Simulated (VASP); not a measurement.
# YTe (Fm-3m) in VASP: further runs, part 2 of 3

VASP 6.6.1. Earlier steps stand in the parts before.

### Step 4. Electric field gradients, PBEsol

This run uses another cell than the first one, of 28.30 Å³/atom.

INCAR

```
PREC     = Accurate       # precision mode
ENCUT    = 520            # plane-wave cutoff, eV
EDIFF    = 1E-8           # SCF threshold, eV
ISMEAR   = -1             # smearing method
SIGMA    = 0.05           # smearing width, eV
LREAL    = False          # projectors in reciprocal space
LASPH    = True           # aspherical terms in the spheres
NELM     = 60             # most SCF steps
ALGO     = Normal         # electronic algorithm
ISIF     = 2              # what is computed and relaxed
LWAVE    = False          # write WAVECAR
LCHARG   = False          # write CHGCAR
GGA      = PS             # functional
LEFG     = True         
NBANDS   = 16             # bands
```

KPOINTS

```
Automatic mesh
0
Gamma
  12 12 12
```

POSCAR

```
YTe
1.0
    0.0000000000      3.0475000000      3.0475000000
    3.0475000000      0.0000000000      3.0475000000
    3.0475000000      3.0475000000      0.0000000000
Y Te
1 1
Direct
    0.0000000000      0.0000000000      0.0000000000
    0.5000000000      0.5000000000      0.5000000000
```

Potentials or basis: VASP PAW PBE potentials, release 64 (Y_sv, Te).

On the command line:

```sh
$ cat potpaw_PBE.64/Y_sv/POTCAR potpaw_PBE.64/Te/POTCAR > POTCAR
$ mpirun -np 1 vasp_std > vasp.out
```

OUTCAR:

```text
PREC = Accurate
   ENCUT = 520
   EDIFF = 1E-8
   ISMEAR = -1
   LREAL = False
   LASPH = True
   NELM = 60
   ISIF = 2
   GGA = PS

 ion  position               nearest neighbor table
   1  0.000  0.000  0.000-   2 3.05   2 3.05   2 3.05   2 3.05   2 3.05   2 3.05
   2  0.500  0.500  0.500-   1 3.05   1 3.05   1 3.05   1 3.05   1 3.05   1 3.05

  LATTYP: Found a face centered cubic cell.
 ALAT       =     6.0950000000

  Lattice vectors:

 A1 = (   0.0000000000,   3.0475000000,   3.0475000000)
 A2 = (   3.0475000000,   0.0000000000,   3.0475000000)
 A3 = (   3.0475000000,   3.0475000000,   0.0000000000)

Analysis of symmetry for initial positions (statically):
=====================================================================
 Subroutine PRICEL returns:
 Original cell was already a primitive cell.

 Routine SETGRP: Setting up the symmetry group for a
 face centered cubic supercell.

 Subroutine GETGRP returns: Found 48 space group operations
 (whereof 48 operations were pure point group operations)
 out of a pool of 48 trial point group operations.

The static configuration has the point symmetry O_h .

Analysis of symmetry for dynamics (positions and initial velocities):
=====================================================================
 Subroutine PRICEL returns:
 Original cell was already a primitive cell.

 Routine SETGRP: Setting up the symmetry group for a
 face centered cubic supercell.

 Subroutine GETGRP returns: Found 48 space group operations
 (whereof 48 operations were pure point group operations)
 out of a pool of 48 trial point group operations.

The dynamic configuration has the point symmetry O_h .

 Subroutine INISYM returns: Found 48 space group operations
 (whereof 48 operations are pure point group operations),
 and found     1 'primitive' translations

----------------------------------------------------------------------------------------

                                     Primitive cell

  volume of cell :      56.6058

  direct lattice vectors                    reciprocal lattice vectors
     0.000000000  3.047500000  3.047500000    -0.164068909  0.164068909  0.164068909
     3.047500000  0.000000000  3.047500000     0.164068909 -0.164068909  0.164068909
     3.047500000  3.047500000  0.000000000     0.164068909  0.164068909 -0.164068909

  length of vectors
     4.309815831  4.309815831  4.309815831     0.284175686  0.284175686  0.284175686

  position of ions in fractional coordinates (direct lattice)
     0.000000000  0.000000000  0.000000000
     0.500000000  0.500000000  0.500000000

  ion indices of the primitive-cell ions
   primitive index   ion index
                 1           1
                 2           2

----------------------------------------------------------------------------------------

 KPOINTS: Automatic mesh

Automatic generation of k-mesh.
 Grid dimensions read from file:
 generate k-points for:   12   12   12

 Generating k-lattice:

[... 62 lines left out ...]
   LREAL  =      F    real-space projection
   EDIFFG = 0.1E-06   stopping-criterion for IOM
   NSW    =      0    number of steps for IOM
   IBRION =     -1    ionic relax: 0-MD 1-quasi-New 2-CG
   NFREE  =      0    steps in history (QN), initial steepest desc. (CG)
   ISIF   =      2    stress and relaxation
   ISYM   =      2    0-nonsym 1-usesym 2-fastsym
   POTIM  = 0.5000    time-step for ionic-motion
   TEBEG  =    0.0;   TEEND  =   0.0 temperature during run
   PSTRESS=    0.0 pullay stress
   NELECT =      17.0000    total number of electrons
   NUPDOWN=      -1.0000    fix difference up-down
   EMIN   =  10.00;   EMAX   =-10.00  energy-range for DOS
   EFERMI =   0.00;   METHOD = LEGACY
   ISMEAR =    -1;   SIGMA  =   0.05  broadening in eV -4-tet -1-fermi 0-gaus
   EFERMI_NEDOS =   21; number of points for ismear=-14 and -15
   IALGO  =     38    algorithm
   IMIX   =      4    mixing-type and parameters
     AMIX     =   0.40;   BMIX     =  1.00
     AMIX_MAG =   1.60;   BMIX_MAG =  1.00
  volume/ion in A,a.u.               =      28.30       191.00
  Fermi-wavevector in a.u.,A,eV,Ry     =   1.096320  2.071745 16.353088  1.201918
  Thomas-Fermi vector in A             =   2.232660
   LORBIT       =      0    0 simple, 1 ext, 2 COOP (PROOUT), +10 PAW based schemes
   GGA     = PS    functional components
   LHFCALC =     F    Hartree Fock is set to
   AEXX    =    0.0000 exact exchange contribution
   IVDW    =     0    specifies the selected vdW correction
   LEPSILON=     F    determine dielectric tensor
   LRPA    =     F    only Hartree local field effects (RPA)
 non-spin polarized calculation
  energy-cutoff  :      520.00
  volume of cell :       56.61
 maximum number of plane-waves:      1546
   NGX = 17   NGY = 17   NGZ = 17

 number of electron      17.0000001 magnetization

 Free energy of the ion-electron system (eV)
  ---------------------------------------------------
  ext. energy  EPLUGINS =         0.00000000
  ---------------------------------------------------
  free energy    TOTEN  =       -13.09779224 eV

  energy without entropy =      -13.09098829  energy(sigma->0) =      -13.09439027

 E-fermi :   6.8897     XC(G=0): -10.0414

 val. band max:        6.8050490172   @ k =   0.5000   0.2500   0.0833
 cond. band min:       6.8989655212   @ k =   0.1667   0.0000   0.0000
 fundamental gap:      0.0939165041
 Fermi energy:         6.8896568842

 k-point     1 :       0.0000    0.0000    0.0000
  band No.  band energies     occupation
      1     -36.7993      2.00000
      2     -16.8169      2.00000
      3     -16.8169      2.00000
      4     -16.8169      2.00000
      5      -6.3815      2.00000
      6       4.6969      2.00000
[... 433 lines left out ...]
      3     -16.8477      2.00000
      4     -16.8281      2.00000
      5      -5.2799      2.00000
      6       0.8618      2.00000
[... 8 lines left out ...]
     15      12.9760      0.00000
     16      13.3379      0.00000

 [... further k-points ...]
[... 5 lines left out ...]
  --------------------------------------------------------------------------------------
  -------------------------------------------------------------------------------------
  Total       -0.1630532     -0.1630532     -0.1630532      0.0000000     -0.0000000      0.0000000
  in kB       -4.6150757     -4.6150757     -4.6150757      0.0000000     -0.0000000      0.0000000
  external PRESSURE =      -4.6150757 kB  Pullay stress =       0.0000000 kB

 VOLUME and BASIS-vectors are now :
 -----------------------------------------------------------------------------
  energy-cutoff  :      520.00
  volume of cell :       56.61
      direct lattice vectors                 reciprocal lattice vectors
     0.000000000  3.047500000  3.047500000    -0.164068909  0.164068909  0.164068909
     3.047500000  0.000000000  3.047500000     0.164068909 -0.164068909  0.164068909
     3.047500000  3.047500000  0.000000000     0.164068909  0.164068909 -0.164068909

 POSITION                                       TOTAL-FORCE (eV/Angst)
 -----------------------------------------------------------------------------------
      0.00000      0.00000      0.00000         0.000000      0.000000      0.000000
      3.04750      3.04750      3.04750        -0.000000     -0.000000     -0.000000
 -----------------------------------------------------------------------------------
    total drift:                                0.000000     -0.000000     -0.000000

  FREE ENERGIE OF THE ION-ELECTRON SYSTEM (eV)
  ---------------------------------------------------
  free  energy   TOTEN  =       -13.0977922449 eV

  energy  without entropy=      -13.0909882855  energy(sigma->0) =      -13.09439027

 Electric field gradients (V/A^2)
---------------------------------------------------------------------
 ion       V_xx      V_yy      V_zz      V_xy      V_xz      V_yz
---------------------------------------------------------------------
   1      -0.000     0.000     0.000     0.000     0.000     0.000
   2      -0.000     0.000     0.000     0.000     0.000     0.000
---------------------------------------------------------------------

 Electric field gradients after diagonalization (V/A^2)
 (convention: |V_zz| > |V_xx| > |V_yy|)
----------------------------------------------------------------------
 ion       V_xx      V_yy      V_zz     asymmetry (V_yy - V_xx)/ V_zz
----------------------------------------------------------------------
   1      -0.000    -0.000     0.000       0.000
   2      -0.000    -0.000     0.000       0.000
----------------------------------------------------------------------

           NMR quadrupolar parameters

 Cq : quadrupolar parameter    Cq=e*Q*V_zz/h
 eta: asymmetry parameters     (V_yy - V_xx)/ V_zz
 Q  : nuclear electric quadrupole moment in mb (millibarn)
----------------------------------------------------------------------
 ion       Cq(MHz)       eta       Q (mb)
----------------------------------------------------------------------
   1       0.000       0.000       1.000
   2       0.000       0.000       1.000
----------------------------------------------------------------------
```

It took 1.9 min on 1 thread of Intel Xeon 8259CL, shared host; peak memory 0.24 GiB.

What came out:

```yaml
Free_energy: -13.0978 eV
Pressure: -0.5 GPa
Band_gap_on_the_k_mesh: zero (an odd number of electrons rules out a gap without spin polarisation)
Largest_electric_field_gradient_by_atom: under 0.05 V/Å² on every atom
```

Levels at points of the mesh, in eV from the Fermi level:
```csv
k point,band 5,band 6,band 7,band 8,band 9,band 10,band 11,band 12,band 13,band 14
"(0.00, 0.00, 0.00)",-13.27,-2.19,-2.19,-2.19,-0.29,-0.29,-0.29,0.33,0.33,1.43
"(0.50, 0.00, 0.00)",-12.12,-6.37,-4.17,-4.17,1.54,1.77,1.77,1.91,4.54,4.54
"(0.50, 0.50, 0.00)",-12.43,-5.15,-3.34,-3.34,-1.95,1.25,1.44,2.55,2.55,3.29
```

Caveat: the PAW data sets were made with another functional, which shifts forces and pressure a little; spin-orbit coupling is left out, which moves the levels of the heavy elements.

### Step 5. Electric field gradients, PBEsol

This run uses another cell than the first one, of 28.30 Å³/atom.

INCAR

```
SYSTEM = YTe
  PREC = Accurate
  ENCUT = 520
  EDIFF = 1E-8
  ISMEAR = -1
  SIGMA = 0.05
  LREAL = .False.
  LASPH = .True.
  NELM = 60
  ALGO = Normal
  ISIF = 2
  LWAVE = .False.
  LCHARG = .False.
  GGA = PS
  LEFG = .True.
  NBANDS = 16
```

KPOINTS

```
regular mesh
0
Gamma
  12 12 12
  0 0 0
```

POSCAR is that of step 4.

Potentials or basis: VASP PAW PBE potentials, release 64 (Y_sv, Te).

On the command line:

```sh
$ cat potpaw_PBE.64/Y_sv/POTCAR potpaw_PBE.64/Te/POTCAR > POTCAR
$ mpirun -np 1 vasp_std > vasp.out
```

OUTCAR:

```text
SYSTEM = YTe
   PREC = Accurate
   ENCUT = 520
   EDIFF = 1E-8
   ISMEAR = -1
   LREAL = .False.
   LASPH = .True.
   NELM = 60
   ISIF = 2
   GGA = PS

 ion  position               nearest neighbor table
   1  0.000  0.000  0.000-   2 3.05   2 3.05   2 3.05   2 3.05   2 3.05   2 3.05
   2  0.500  0.500  0.500-   1 3.05   1 3.05   1 3.05   1 3.05   1 3.05   1 3.05

  LATTYP: Found a face centered cubic cell.
 ALAT       =     6.0950000000

  Lattice vectors:

 A1 = (   0.0000000000,   3.0475000000,   3.0475000000)
 A2 = (   3.0475000000,   0.0000000000,   3.0475000000)
 A3 = (   3.0475000000,   3.0475000000,   0.0000000000)

Analysis of symmetry for initial positions (statically):
=====================================================================
 Subroutine PRICEL returns:
 Original cell was already a primitive cell.

 Routine SETGRP: Setting up the symmetry group for a
 face centered cubic supercell.

[... 644 lines left out ...]
      direct lattice vectors                 reciprocal lattice vectors
     0.000000000  3.047500000  3.047500000    -0.164068909  0.164068909  0.164068909
     3.047500000  0.000000000  3.047500000     0.164068909 -0.164068909  0.164068909
     3.047500000  3.047500000  0.000000000     0.164068909  0.164068909 -0.164068909

 POSITION                                       TOTAL-FORCE (eV/Angst)
 -----------------------------------------------------------------------------------
      0.00000      0.00000      0.00000         0.000000      0.000000      0.000000
      3.04750      3.04750      3.04750        -0.000000     -0.000000     -0.000000
 -----------------------------------------------------------------------------------
    total drift:                                0.000000     -0.000000     -0.000000

  FREE ENERGIE OF THE ION-ELECTRON SYSTEM (eV)
  ---------------------------------------------------
  free  energy   TOTEN  =       -13.0977922449 eV

  energy  without entropy=      -13.0909882855  energy(sigma->0) =      -13.09439027

 Electric field gradients (V/A^2)
---------------------------------------------------------------------
 ion       V_xx      V_yy      V_zz      V_xy      V_xz      V_yz
---------------------------------------------------------------------
   1      -0.000     0.000     0.000     0.000     0.000     0.000
   2      -0.000     0.000     0.000     0.000     0.000     0.000
---------------------------------------------------------------------

 Electric field gradients after diagonalization (V/A^2)
 (convention: |V_zz| > |V_xx| > |V_yy|)
----------------------------------------------------------------------
 ion       V_xx      V_yy      V_zz     asymmetry (V_yy - V_xx)/ V_zz
----------------------------------------------------------------------
   1      -0.000    -0.000     0.000       0.000
   2      -0.000    -0.000     0.000       0.000
----------------------------------------------------------------------

           NMR quadrupolar parameters

 Cq : quadrupolar parameter    Cq=e*Q*V_zz/h
 eta: asymmetry parameters     (V_yy - V_xx)/ V_zz
 Q  : nuclear electric quadrupole moment in mb (millibarn)
----------------------------------------------------------------------
 ion       Cq(MHz)       eta       Q (mb)
----------------------------------------------------------------------
   1       0.000       0.000       1.000
   2       0.000       0.000       1.000
----------------------------------------------------------------------
```

It took 1.8 min on 1 thread of Intel Xeon 8259CL, shared host; peak memory 0.24 GiB.

Results:

```yaml
Free_energy: -13.0978 eV
Pressure: -0.5 GPa
Band_gap_on_the_k_mesh: zero (an odd number of electrons rules out a gap without spin polarisation)
Largest_electric_field_gradient_by_atom: under 0.05 V/Å² on every atom
```

Caveat: the PAW data sets were made with another functional, which shifts forces and pressure a little; spin-orbit coupling is left out, which moves the levels of the heavy elements.

(Continued in part 3 of 3.)

The gap in the log of VASP goes by the Fermi energy; the results here count the filled bands.